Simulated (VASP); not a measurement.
# Mg5Te2O12 (a cell with a defect): single point with PBE

Mg5Te2O12 (a cell with a defect):

```
CELL_PARAMETERS angstrom
4.29445 2.47940 3.44104
-4.29445 2.47940 3.44104
0.00000 -4.95881 3.44104
ATOMIC_POSITIONS crystal
Mg 0.26476 0.56354 0.06699
Mg 0.53361 0.06976 0.25204
Mg 0.92462 0.74818 0.43828
Mg 0.76119 0.45855 0.92424
Mg 0.07350 0.23091 0.50981
Te 0.98667 0.00746 0.98501
Te 0.51909 0.49849 0.51254
O 0.44944 0.60634 0.78596
O 0.81407 0.44951 0.60693
O 0.59351 0.78196 0.42636
O 0.57765 0.42315 0.19590
O 0.21312 0.52068 0.41774
O 0.43560 0.19604 0.51853
O 0.90794 0.05197 0.29550
O 0.27725 0.93738 0.08259
O 0.93353 0.71705 0.08102
O 0.69092 0.10407 0.91641
O 0.02845 0.92808 0.69553
O 0.08390 0.30192 0.93291
```

```
Program             : VASP 6.6.1
Task                : single point
Functional          : PBE
Potentials or basis : VASP PAW PBE potentials, release 64 (Mg, Te, O)
Cutoff              : 520 eV
k mesh              : 2 × 2 × 2
Occupations         : fermi-dirac, width 0.05 eV
Spin                : no spin polarisation
```

```json
{
 "Largest force": "3.617 eV/Å",
 "Band gap on the k mesh": "2.80 eV, indirect (least direct gap 2.95 eV)"
}
```

Forces in eV/Å, atoms in the order of the input:
```
Mg  -0.172  0.400  0.266
Mg   1.249  1.502 -0.830
Mg   0.406  0.437  0.250
Mg   0.230 -1.255  0.600
Mg   0.335 -0.906  0.863
Te  -1.115 -0.896  1.079
Te  -1.101  1.368 -3.162
O    0.596 -2.439  1.356
O    0.914  1.285  0.569
O   -0.392  1.128  0.792
O   -0.290 -0.428 -0.529
O   -2.176  0.695 -1.233
O   -0.502 -1.780  0.018
O   -1.167  0.046  1.259
O    1.011 -0.239  0.659
O    1.850 -1.230 -2.726
O    0.641 -0.635  0.728
O    0.668  2.115 -1.144
O   -0.983  0.831  1.187
```

Levels at points of the mesh, in eV from the valence-band top:
```tsv
k point	band 44	band 45	band 46	band 47	band 48	band 49	band 50	band 51	band 52	band 53
(0.00, 0.00, 0.00)	-0.90	-0.79	-0.54	-0.39	-0.15	2.80	4.63	6.52	7.44	7.70
(0.50, 0.00, 0.00)	-1.08	-1.06	-0.46	-0.22	-0.09	4.09	4.18	6.38	6.56	7.38
(0.00, 0.50, 0.00)	-0.85	-0.74	-0.57	-0.53	-0.14	4.05	4.28	6.36	6.75	7.60
(0.00, 0.00, 0.50)	-1.01	-0.75	-0.68	-0.49	-0.04	4.02	4.35	6.43	6.83	7.39
(0.50, 0.50, 0.00)	-0.96	-0.80	-0.63	-0.20	-0.11	4.25	4.57	6.38	6.88	7.18
(0.50, 0.00, 0.50)	-1.05	-0.88	-0.55	-0.28	0.00	4.29	4.56	6.58	6.72	6.99
(0.00, 0.50, 0.50)	-0.86	-0.78	-0.56	-0.54	-0.02	4.24	4.69	6.48	6.81	7.15
(0.50, 0.50, 0.50)	-0.95	-0.73	-0.55	-0.17	-0.10	4.35	4.70	6.58	7.00	7.06
```

It took 4.4 min on 1 thread of AMD EPYC 7R13 Processor (Zen 3), with other jobs on the host, peak memory 0.32 GiB.

Caveat: the k mesh is coarse (spacing up to 0.52 Å⁻¹), so the values aren't converged; the cell carries a net charge on a neutralising background, which shifts energy and pressure; the cell is charged against a uniform background, so pressure and absolute levels hang on convention; spin-orbit coupling is left out, which moves the levels of the heavy elements.
